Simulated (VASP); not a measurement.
# Lattice of CaF2 (Fluorite), functional by functional, part 2 of 2

Aim: relax CaF2 (Fluorite) at several levels of theory and compare the cells. The starting structure is a measured crystal structure from the Crystallography Open Database.

VASP 6.6.1.

Results so far: PBEsol 13.31 Å³ an atom; LDA 12.67 Å³ an atom; PBE 13.96 Å³ an atom.

### 5. Relaxation with PBEsol + D3(BJ)

Level of this step: PBEsol with D3(BJ); plane waves and PAW (Ca_sv, F) (VASP).

D3 with Becke-Johnson damping keeps a finite attraction at short range. This run starts from the cell of an earlier relaxation, which isn't shown; the restart sets up the plane waves anew.

Contents of INCAR:

```
SYSTEM = CaF2
PREC = Accurate
ENCUT = 520
EDIFF = 1E-06
NELM = 100
ISMEAR = 0
SIGMA = 0.03
LREAL = .FALSE.
ALGO = Normal
GGA = PS
IVDW = 12
NBANDS = 18
LORBIT = 11
LWAVE = .FALSE.
LCHARG = .FALSE.
KPAR = 2
IBRION = 2
NSW = 50
ISIF = 3
EDIFFG = -0.01
```

Contents of POSCAR:

```
CaF2
1.0
    0.0000000000      2.6950643814      2.6950643814
    2.6950643814      0.0000000000      2.6950643814
    2.6950643814      2.6950643814      0.0000000000
Ca F
1 2
Direct
    0.0000000000      0.0000000000      0.0000000000
    0.7500000000      0.7500000000      0.7500000000
    0.2500000000      0.2500000000      0.2500000000
```

Contents of KPOINTS:

```
Automatic mesh
0
Gamma
8 8 8
0 0 0
```

PAW data sets: Ca_sv and F (PBE family, release 64).

On the command line:

```
mpirun -np 2 vasp_std
```

Output:

```text
[banner, memory and clock lines left out]
running    2 mpi-ranks, on    1 nodes
[...]
[... a notice as in an earlier step ...]

 LDA part: xc-table for (Slater+PW92), standard interpolation
 POSCAR, INCAR and KPOINTS ok, starting setup
[...]
entering main loop
       N       E                     dE             d eps       ncg     rms          rms(c)
DAV:   1     0.212962532531E+03    0.21296E+03   -0.13552E+04  1044   0.137E+03
DAV:   2    -0.845926047269E+01   -0.22142E+03   -0.21427E+03  1278   0.363E+02
DAV:   3    -0.186290964503E+02   -0.10170E+02   -0.10141E+02  1130   0.824E+01
DAV:   4    -0.189738454718E+02   -0.34475E+00   -0.34440E+00  1712   0.121E+01
[...]
DAV:  11    -0.178937917006E+02   -0.10008E-04   -0.46512E-05  1428   0.571E-02    0.715E-03
DAV:  12    -0.178937971129E+02   -0.54124E-05   -0.12210E-05  1228   0.272E-02    0.406E-03
DAV:  13    -0.178937968583E+02    0.25468E-06   -0.28188E-06  1162   0.136E-02
   1 F= -.18338552E+02 E0= -.18338552E+02  d E =-.183386E+02
[...]
reached required accuracy - stopping structural energy minimisation
```

Elapsed: 13 s, on 2 MPI ranks of AMD EPYC 7R43, shared host; peak memory 0.29 GiB.

From OUTCAR (step 5):

```text
 Edisp (eV)   -0.44476

  Total       0.00466     0.00466     0.00466    -0.00000     0.00000    -0.00000
  in kB       0.19069     0.19069     0.19069    -0.00000     0.00000    -0.00000
  external pressure =        0.19 kB  Pullay stress =        0.00 kB

 POSITION                                       TOTAL-FORCE (eV/Angst)
 -----------------------------------------------------------------------------------
      0.00000      0.00000      0.00000         0.000000      0.000000      0.000000
      4.04260      4.04260      4.04260        -0.000000     -0.000000     -0.000000
      1.34753      1.34753      1.34753         0.000000      0.000000      0.000000
 -----------------------------------------------------------------------------------
    total drift:                                0.000000      0.000000      0.000000

  FREE ENERGIE OF THE ION-ELECTRON SYSTEM (eV)
  ---------------------------------------------------
  free  energy   TOTEN  =       -18.3385522267 eV

  energy  without entropy=      -18.3385522267  energy(sigma->0) =      -18.33855223

[... 2 parts as in an earlier step ...]

[... 2 further parts left out ...]
[key lines of the parts left out:]
E-fermi :  -0.6578
```

With PBEsol + D3(BJ) the relaxed cell holds 13.050 Å³ an atom, -3.90 % against the measured cell, with a = 5.390 Å. That is -1.99 % from PBEsol.

### 6. Relaxation with r2SCAN

r2SCAN adds the kinetic-energy density, costs more than a GGA and is run with LASPH.

Edit INCAR of step 5 so:

```diff
@@ -9,4 +9,4 @@
 ALGO = Normal
-GGA = PS
-IVDW = 12
+METAGGA = R2SCAN
+LASPH = .TRUE.
 NBANDS = 18
```

Contents of POSCAR:

```
CaF2
1.0
    0.0000000000      2.7310000000      2.7310000000
    2.7310000000      0.0000000000      2.7310000000
    2.7310000000      2.7310000000      0.0000000000
Ca F
1 2
Direct
    0.0000000000      0.0000000000      0.0000000000
    0.7500000000      0.7500000000      0.7500000000
    0.2500000000      0.2500000000      0.2500000000
```

KPOINTS is that of step 5.

On the command line:

```
mpirun -np 2 vasp_std
```

Output:

```text
[banner, memory and clock lines left out]
running    2 mpi-ranks, on    1 nodes
[...]
[... a notice as in an earlier step ...]

 LDA part: xc-table for (None), standard interpolation
 POSCAR, INCAR and KPOINTS ok, starting setup
[...]
entering main loop
       N       E                     dE             d eps       ncg     rms          rms(c)
DAV:   1     0.212180689325E+03    0.21218E+03   -0.13999E+04  1044   0.138E+03
DAV:   2    -0.216515113304E+02   -0.23383E+03   -0.22793E+03  1246   0.372E+02
DAV:   3    -0.333458225701E+02   -0.11694E+02   -0.11637E+02  1196   0.889E+01
DAV:   4    -0.337597725016E+02   -0.41395E+00   -0.41353E+00  1714   0.132E+01
[...]
DAV:  12    -0.259496230863E+02    0.41718E-04   -0.20386E-04  1226   0.116E-01    0.460E-03
DAV:  13    -0.259496230029E+02    0.83395E-07   -0.11481E-05  1296   0.277E-02    0.461E-03
DAV:  14    -0.259496223270E+02    0.67589E-06   -0.13989E-06   656   0.910E-03
   1 F= -.25949622E+02 E0= -.25949622E+02  d E =-.259496E+02
[...]
N       E                     dE             d eps       ncg     rms          rms(c)
DAV:   1    -0.259596476173E+02   -0.10025E-01   -0.22311E-01  1132   0.459E+00    0.737E-01
DAV:   2    -0.259509507275E+02    0.86969E-02   -0.34218E-02  1104   0.147E+00    0.195E-01
DAV:   3    -0.259501172835E+02    0.83344E-03   -0.13602E-03  1396   0.413E-01    0.775E-02
DAV:   4    -0.259499768070E+02    0.14048E-03   -0.71992E-04  1658   0.225E-01    0.218E-02
DAV:   5    -0.259499782468E+02   -0.14398E-05   -0.96019E-06  1174   0.307E-02    0.207E-02
DAV:   6    -0.259500063048E+02   -0.28058E-04   -0.22062E-05  1678   0.429E-02    0.470E-03
DAV:   7    -0.259500084134E+02   -0.21086E-05   -0.14504E-06  1094   0.112E-02    0.280E-03
DAV:   8    -0.259500095617E+02   -0.11483E-05   -0.48862E-07   728   0.436E-03    0.171E-03
DAV:   9    -0.259500099893E+02   -0.42753E-06   -0.28768E-07   528   0.383E-03
   2 F= -.25950010E+02 E0= -.25950010E+02  d E =-.387662E-03
 trial-energy change:   -0.000388  1 .order   -0.000393   -0.000915    0.000129
 step:   0.8734(harm=  0.8767)  dis= 0.00000  next Energy=   -25.950018 (dE=-0.396E-03)
 reached required accuracy - stopping structural energy minimisation
```

Wall time 2.1 min (2 MPI ranks); peak memory 0.28 GiB.

OUTCAR, selected parts (step 6):

```text
  Total        0.0193584      0.0193584      0.0193584     -0.0000000      0.0000000      0.0000000
  in kB        0.7664324      0.7664324      0.7664324     -0.0000000      0.0000000      0.0000000
  external PRESSURE =       0.7664324 kB  Pullay stress =       0.0000000 kB

 POSITION                                       TOTAL-FORCE (eV/Angst)
 -----------------------------------------------------------------------------------
      2.72495      0.00000      2.72495        -0.000000     -0.000000     -0.000000
      4.08743      4.08743      4.08743        -0.000000      0.000000      0.000000
      1.36248      1.36248      1.36248         0.000000     -0.000000     -0.000000
 -----------------------------------------------------------------------------------
    total drift:                                0.000000     -0.000000      0.000000

  FREE ENERGIE OF THE ION-ELECTRON SYSTEM (eV)
  ---------------------------------------------------
  free  energy   TOTEN  =       -25.9500099893 eV

  energy  without entropy=      -25.9500099893  energy(sigma->0) =      -25.95000999

[... 2 parts as in an earlier step ...]

[... 2 further parts left out ...]
[key lines of the parts left out:]
E-fermi :  -1.3438
```

With r2SCAN the relaxed cell holds 13.489 Å³ an atom, -0.66 % against the measured cell, with a = 5.450 Å. That is +1.31 % from PBEsol.

### 7. Relaxation with r2SCAN + rVV10

rVV10 adds a nonlocal correlation energy for dispersion.

Edit INCAR of step 6 so:

```diff
@@ -10,2 +10,6 @@
 METAGGA = R2SCAN
+LUSE_VDW = .TRUE.
+IVDW_NL = 2
+BPARAM = 11.95
+CPARAM = 0.0093
 LASPH = .TRUE.
```

POSCAR is that of step 6.

KPOINTS is that of step 6.

On the command line:

```
mpirun -np 2 vasp_std
```

Output:

```text
[banner, memory and clock lines left out]
running    2 mpi-ranks, on    1 nodes
[...]
|                                                                             |
|               ----> ADVICE to this user running VASP <----                  |
|                                                                             |
|     You have switched on vdW-DFT.                                           |
|     This routine was written and supplied by Jiri Klimes. We recommend      |
|     that you carefully read and cite the following publications:            |
|       J. Klimes, D.R. Bowler, A. Michelides                                 |
|          J. Phys.: Cond Matt. 22 022201 (2010)                              |
|       J. Klimes, D.R. Bowler, A. Michelides                                 |
|          Phys. Rev. B. 83, 195131 (2011)                                    |
|     and references therein.                                                 |
|                                                                             |

[...]
DAV:   1    -0.251967569877E+02   -0.28273E-02   -0.62734E-02  1132   0.244E+00    0.390E-01
Total rVV10 correction in eV:      0.7534596    24.0018664
Total rVV10 correction in eV:      0.7534596    24.0018664
DAV:   2    -0.251943290754E+02    0.24279E-02   -0.96037E-03  1104   0.778E-01    0.104E-01
Total rVV10 correction in eV:      0.7535553    24.0018664
Total rVV10 correction in eV:      0.7535553    24.0018664
DAV:   3    -0.251940991794E+02    0.22990E-03   -0.38193E-04  1376   0.221E-01    0.415E-02
Total rVV10 correction in eV:      0.7536132    24.0018664
Total rVV10 correction in eV:      0.7536132    24.0018664
DAV:   4    -0.251940593354E+02    0.39844E-04   -0.21122E-04  1648   0.122E-01    0.118E-02
Total rVV10 correction in eV:      0.7536138    24.0018664
Total rVV10 correction in eV:      0.7536138    24.0018664
DAV:   5    -0.251940592660E+02    0.69461E-07   -0.28752E-06  1126   0.168E-02
Total rVV10 correction in eV:      0.7536363    24.0018664
Total rVV10 correction in eV:      0.7536363    24.0018664
Total rVV10 correction in eV:      0.7536155    24.0018664
Total rVV10 correction in eV:      0.7536155    24.0018664
   3 F= -.25194059E+02 E0= -.25194059E+02  d E =-.351052E-02
[...]
reached required accuracy - stopping structural energy minimisation
```

It took 6.4 min on 2 MPI ranks; peak memory 0.52 GiB; 13 min of CPU time.

OUTCAR, selected parts (step 7):

```text
  Total        0.0035750      0.0035750      0.0035750     -0.0000000     -0.0000000      0.0000000
  in kB        0.1430192      0.1430192      0.1430192     -0.0000000     -0.0000000      0.0000000
  external PRESSURE =       0.1430192 kB  Pullay stress =       0.0000000 kB

 POSITION                                       TOTAL-FORCE (eV/Angst)
 -----------------------------------------------------------------------------------
      0.00000      0.00000      0.00000        -0.000000     -0.000000     -0.000000
      4.07327      4.07327      4.07327         0.000000      0.000000      0.000000
      1.35776      1.35776      1.35776        -0.000000     -0.000000     -0.000000
 -----------------------------------------------------------------------------------
    total drift:                                0.000000     -0.000000      0.000000

  FREE ENERGIE OF THE ION-ELECTRON SYSTEM (eV)
  ---------------------------------------------------
  free  energy   TOTEN  =       -25.1940592660 eV

  energy  without entropy=      -25.1940592660  energy(sigma->0) =      -25.19405927

[... 2 parts as in an earlier step ...]

[... 2 further parts left out ...]
[key lines of the parts left out:]
E-fermi :  -1.2457
```

With r2SCAN + rVV10 the relaxed cell holds 13.350 Å³ an atom, -1.69 % against the measured cell, with a = 5.431 Å. That is +0.26 % from PBEsol.

### 8. Relaxation with optB86b-vdW

optB86b-vdW pairs nonlocal correlation with a less repulsive exchange of B86b form.

Edit INCAR of step 7 so:

```diff
@@ -9,7 +9,7 @@
 ALGO = Normal
-METAGGA = R2SCAN
+GGA = MK
+AGGAC = 0
 LUSE_VDW = .TRUE.
-IVDW_NL = 2
-BPARAM = 11.95
-CPARAM = 0.0093
+PARAM1 = 0.1234
+PARAM2 = 1
 LASPH = .TRUE.
```

POSCAR is that of step 7.

KPOINTS is that of step 7.

On the command line:

```
mpirun -np 2 vasp_std
```

Output:

```text
[banner, memory and clock lines left out]
running    2 mpi-ranks, on    1 nodes
[...]
[... a notice as in an earlier step ...]

 [... a notice as in an earlier step ...]

 LDA part: xc-table for (Slater+PW92), standard interpolation
 POSCAR, INCAR and KPOINTS ok, starting setup
[...]
entering main loop
       N       E                     dE             d eps       ncg     rms          rms(c)
DAV:   1     0.224595630526E+03    0.22460E+03   -0.13766E+04  1044   0.135E+03
DAV:   2    -0.156283125506E+01   -0.22616E+03   -0.22064E+03  1284   0.360E+02
DAV:   3    -0.123712749907E+02   -0.10808E+02   -0.10767E+02  1154   0.845E+01
DAV:   4    -0.127354729514E+02   -0.36420E+00   -0.36395E+00  1686   0.124E+01
[...]
DAV:  11    -0.114421908457E+02   -0.10519E-04   -0.46199E-05  1478   0.580E-02    0.876E-03
DAV:  12    -0.114421939853E+02   -0.31396E-05   -0.77275E-06  1288   0.271E-02    0.342E-03
DAV:  13    -0.114421939420E+02    0.43250E-07   -0.30747E-06  1200   0.141E-02
   1 F= -.11442194E+02 E0= -.11442194E+02  d E =-.114422E+02
[...]
N       E                     dE             d eps       ncg     rms          rms(c)
DAV:   1    -0.114430069296E+02   -0.81294E-03   -0.16860E-02  1202   0.122E+00    0.210E-01
DAV:   2    -0.114423270579E+02    0.67987E-03   -0.30314E-03  1112   0.424E-01    0.537E-02
DAV:   3    -0.114422609545E+02    0.66103E-04   -0.12565E-04  1512   0.130E-01    0.222E-02
DAV:   4    -0.114422519566E+02    0.89979E-05   -0.63296E-05  1620   0.600E-02    0.734E-03
DAV:   5    -0.114422522338E+02   -0.27724E-06   -0.85600E-07   828   0.908E-03
   2 F= -.11442252E+02 E0= -.11442252E+02  d E =-.582918E-04
 trial-energy change:   -0.000058  1 .order   -0.000055   -0.000069   -0.000042
 step:   2.5658(harm=  2.5658)  dis= 0.00000  next Energy=   -11.442282 (dE=-0.884E-04)
 reached required accuracy - stopping structural energy minimisation
```

Run time: 88 s. Hardware: 2 MPI ranks; peak memory 0.65 GiB; 2.9 min of CPU time.

From OUTCAR (step 8):

```text
  Total       -0.0230630     -0.0230630     -0.0230630     -0.0000000     -0.0000000      0.0000000
  in kB       -0.9087053     -0.9087053     -0.9087053     -0.0000000     -0.0000000      0.0000000
  external PRESSURE =      -0.9087053 kB  Pullay stress =       0.0000000 kB

 POSITION                                       TOTAL-FORCE (eV/Angst)
 -----------------------------------------------------------------------------------
      5.45868      5.45868      5.45868        -0.000000     -0.000000      0.000000
      4.09401      4.09401      4.09401         0.000000      0.000000      0.000000
      1.36467      1.36467      1.36467        -0.000000     -0.000000     -0.000000
 -----------------------------------------------------------------------------------
    total drift:                                0.000000     -0.000000      0.000000

  FREE ENERGIE OF THE ION-ELECTRON SYSTEM (eV)
  ---------------------------------------------------
  free  energy   TOTEN  =       -11.4422522338 eV

  energy  without entropy=      -11.4422522338  energy(sigma->0) =      -11.44225223

[... 2 parts as in an earlier step ...]

[... 2 further parts left out ...]
[key lines of the parts left out:]
E-fermi :  -0.9576
```

With optB86b-vdW the relaxed cell holds 13.554 Å³ an atom, -0.18 % against the measured cell, with a = 5.459 Å. That is +1.80 % from PBEsol.

### 9. Relaxation with BLYP

BLYP comes from molecular chemistry and underbinds dense solids. This run starts from the cell of an earlier relaxation, which isn't shown; the restart sets up the plane waves anew.

Edit INCAR of step 8 so:

```diff
@@ -9,8 +9,7 @@
 ALGO = Normal
-GGA = MK
-AGGAC = 0
-LUSE_VDW = .TRUE.
-PARAM1 = 0.1234
-PARAM2 = 1
-LASPH = .TRUE.
+GGA = B5
+ALDAX = 1
+AGGAX = 1
+AGGAC = 1
+ALDAC = 0
 NBANDS = 18
```

Contents of POSCAR:

```
CaF2
1.0
    0.0000000000      2.7741301457      2.7741301457
    2.7741301457      0.0000000000      2.7741301457
    2.7741301457      2.7741301457      0.0000000000
Ca F
1 2
Direct
    0.0000000000      0.0000000000      0.0000000000
    0.7500000000      0.7500000000      0.7500000000
    0.2500000000      0.2500000000      0.2500000000
```

KPOINTS is that of step 8.

On the command line:

```
mpirun -np 2 vasp_std
```

Output:

```text
[banner, memory and clock lines left out]
running    2 mpi-ranks, on    1 nodes
[...]
[... a notice as in an earlier step ...]

 LDA part: xc-table for (Slater(with rela. corr.)+VWN5), standard interpolation
 POSCAR, INCAR and KPOINTS ok, starting setup
[...]
entering main loop
       N       E                     dE             d eps       ncg     rms          rms(c)
DAV:   1     0.209883195644E+03    0.20988E+03   -0.13706E+04  1044   0.135E+03
DAV:   2    -0.770392495323E+01   -0.21759E+03   -0.21150E+03  1268   0.352E+02
DAV:   3    -0.182772893289E+02   -0.10573E+02   -0.10535E+02  1176   0.827E+01
DAV:   4    -0.186438612991E+02   -0.36657E+00   -0.36615E+00  1716   0.122E+01
[...]
DAV:  11    -0.170128873811E+02   -0.39118E-05   -0.31304E-05  1456   0.535E-02    0.101E-02
DAV:  12    -0.170128862756E+02    0.11055E-05   -0.83954E-06  1442   0.280E-02    0.372E-03
DAV:  13    -0.170128861965E+02    0.79109E-07   -0.12652E-06   810   0.112E-02
   1 F= -.17012886E+02 E0= -.17012886E+02  d E =-.170129E+02
[...]
N       E                     dE             d eps       ncg     rms          rms(c)
DAV:   1    -0.170152333094E+02   -0.23470E-02   -0.49478E-02  1204   0.209E+00    0.365E-01
DAV:   2    -0.170131790816E+02    0.20542E-02   -0.97479E-03  1106   0.749E-01    0.913E-02
DAV:   3    -0.170129872702E+02    0.19181E-03   -0.38931E-04  1502   0.229E-01    0.392E-02
DAV:   4    -0.170129574631E+02    0.29807E-04   -0.20078E-04  1602   0.105E-01    0.133E-02
DAV:   5    -0.170129579896E+02   -0.52651E-06   -0.31584E-06  1142   0.165E-02
   2 F= -.17012958E+02 E0= -.17012958E+02  d E =-.717931E-04
 trial-energy change:   -0.000072  1 .order   -0.000103   -0.000203   -0.000002
 step:   1.0118(harm=  1.0118)  dis= 0.00000  next Energy=   -17.012989 (dE=-0.103E-03)
 reached required accuracy - stopping structural energy minimisation
```

Wall time 50 s (2 MPI ranks); peak memory 0.29 GiB.

Parts of OUTCAR (step 9):

```text
  Total        0.0007580      0.0007580      0.0007580      0.0000000     -0.0000000      0.0000000
  in kB        0.0283533      0.0283533      0.0283533      0.0000000     -0.0000000      0.0000000
  external PRESSURE =       0.0283533 kB  Pullay stress =       0.0000000 kB

 POSITION                                       TOTAL-FORCE (eV/Angst)
 -----------------------------------------------------------------------------------
      2.77702      0.00000      2.77702        -0.000000      0.000000     -0.000000
      4.16554      4.16554      4.16554         0.000000      0.000000      0.000000
      1.38851      1.38851      1.38851        -0.000000     -0.000000     -0.000000
 -----------------------------------------------------------------------------------
    total drift:                                0.000000     -0.000000      0.000000

  FREE ENERGIE OF THE ION-ELECTRON SYSTEM (eV)
  ---------------------------------------------------
  free  energy   TOTEN  =       -17.0129579896 eV

  energy  without entropy=      -17.0129579896  energy(sigma->0) =      -17.01295799

[... 2 parts as in an earlier step ...]

[... 2 further parts left out ...]
[key lines of the parts left out:]
E-fermi :  -0.7893
```

With BLYP the relaxed cell holds 14.277 Å³ an atom, +5.14 % against the measured cell, with a = 5.554 Å. That is +7.23 % from PBEsol.

### 10. Comparison

```tsv
level	volume (Å³/atom)	against the measured cell (%)	a (Å)	pressure left (GPa)	core minutes
PBEsol	13.315	-1.95	5.4263	0.1	1.17
LDA	12.674	-6.67	5.3378	-0.07	1.81
PBE	13.964	2.84	5.5132	-0.02	1.53
PBEsol + D3(BJ)	13.05	-3.9	5.3901	0.02	1.6
r2SCAN	13.489	-0.66	5.4499	0.08	4.27
r2SCAN + rVV10	13.35	-1.69	5.431	0.01	12.8
optB86b-vdW	13.554	-0.18	5.4587	-0.09	2.93
BLYP	14.277	5.14	5.554	0.0	4.67
```

Core minutes are wall time times ranks, summed over the relaxations behind a row (those for a bulk modulus apart), on shared hosts.

### 11. What came out

```yaml
volume_pbesol: 13.31 Å³/atom
volume_lda: 12.67 Å³/atom
volume_pbe: 13.96 Å³/atom
volume_pbesol_d3_bj: 13.05 Å³/atom
volume_r2scan: 13.49 Å³/atom
volume_r2scan_rvv10: 13.35 Å³/atom
volume_optb86b_vdw: 13.55 Å³/atom
volume_blyp: 14.28 Å³/atom
```

In words: Across 8 levels the volume of CaF2 (Fluorite) spans 12.7 %, from 12.67 Å³ an atom (LDA) to 14.28 Å³ (BLYP). Against the measured volume of the starting structure, optB86b-vdW comes nearest (-0.2 %) and LDA lies farthest (-6.7 %). The measured cell holds zero-point expansion and, unless it was taken cold, thermal expansion, which the runs lack, so small differences decide nothing. Adding D3(BJ) to PBEsol changes the volume by -2.0 %. Adding rVV10 to r2SCAN changes the volume by -1.0 %. LASPH is on in some of these runs and off in others, which adds a little to the differences. All runs keep the symmetry of the start, so they can't find a distortion of lower symmetry. Further runs on this material are not shown.

[Lines on the potential files, build, host, timing and source positions are cut from VASP's logs without a mark.]

[Logs are printed without paths, hosts, clocks, repeated set-up lines and the standing remarks that a program may print on its own settings, such as how far it seeks lower states.]

[Hosts, paths, dates, database ids (printed as entryN), source tags and the programs' standing remarks are cut or masked in the printed files.]
